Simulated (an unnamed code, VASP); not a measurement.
## CdAu in VASP and in the unnamed code

The input INCAR:

```
PREC     = Accurate       # precision mode
ENCUT    = 520            # plane-wave cutoff, eV
EDIFF    = 1E-7           # SCF threshold, eV
ISMEAR   = 0              # smearing method
SIGMA    = 0.15           # smearing width, eV
LREAL    = False          # projectors in reciprocal space
LASPH    = True           # aspherical terms in the spheres
NELM     = 80             # most SCF steps
ALGO     = Fast           # electronic algorithm
ISIF     = 2              # what is computed and relaxed
LWAVE    = False          # write WAVECAR
LCHARG   = True           # write CHGCAR
GGA      = PS             # functional
LELF     = True           # ELF
LVHAR    = True         
NBANDS   = 18             # bands
```

Contents of KPOINTS:

```
regular mesh
0
Gamma
  18 18 10
```

Contents of POSCAR:

```
CdAu
1.0
    3.0288123484      0.0000000000      0.0000000000
   -1.5144061742      2.6230284370      0.0000000000
    0.0000000000      0.0000000000      4.6015363125
Cd Au
1 1
Direct
    0.0000000000      0.0000000000      0.0000000000
    0.3333333333      0.6666666667      0.5000000000
```

Input for the unnamed code:

```yaml
crystal:
  lattice:
    - [3.0288123484, 0.0, 0.0]
    - [-1.5144061742, 2.623028437, 0.0]
    - [0.0, 0.0, 4.6015363125]
  atoms:
    - { symbol: Cd, position: [0.0, 0.0, 0.0] }
    - { symbol: Au, position: [0.3333333333, 0.6666666667, 0.5] }
basis:
  ecutwfc: 420
kpoints:
  mp_grid: { grid: [18, 18, 10] }
hamiltonian:
  xc: pbesol
scf:
  occupations: { method: gaussian, width: 0.15 }
output:
  forces: true
  stress: true
  eigenvalues: true
  write_density: true
  write_potential: true
  elf: true
  volumetric_format: npy
```

Alike in both runs: task single point; functional PBEsol; k mesh 18 × 18 × 10; occupations gaussian, width 0.15 eV; no spin polarisation.

```csv
,VASP,unnamed code
version,VASP 6.6.1,unnamed code
potentials or method,"VASP PAW PBE potentials, release 64 (Cd, Au), cutoff 520 eV","scalar-relativistic, plane waves, PAW"
valence electrons in the cell,23,39
```

```csv
,VASP,unnamed code,unnamed code less VASP
gap on the k mesh at the Fermi level (eV),none,none,-
pressure (GPa),0.4,0.0,-0.44
"traceless stress, the component that is largest in VASP (GPa)",0.13,-0.07,-0.197
```

VASP's potentials were made for PBE, not for PBEsol. A gap of «none» marks a metal or a gap that the smearing closes. VASP's potentials hold 23 valence electrons a cell and the unnamed code's 39, so a difference there can come from the potentials and not from the codes.

Neither program's run includes spin-orbit coupling.

Cost of the runs:

- unnamed code: 8.7 s of wall time on 1 thread of an Intel Xeon Gold 6455B (Sapphire Rapids), started by `dft run input.yaml --threads 1 --pin off --max-ram 2048MiB --backend cpu --events-out ev --progress --plain --runs-dir out`.

Each run was timed once on a host shared with other jobs, which can slow it. A run may also have computed things that aren't shown. The unnamed code was a development build. These times show the scale of the cost.
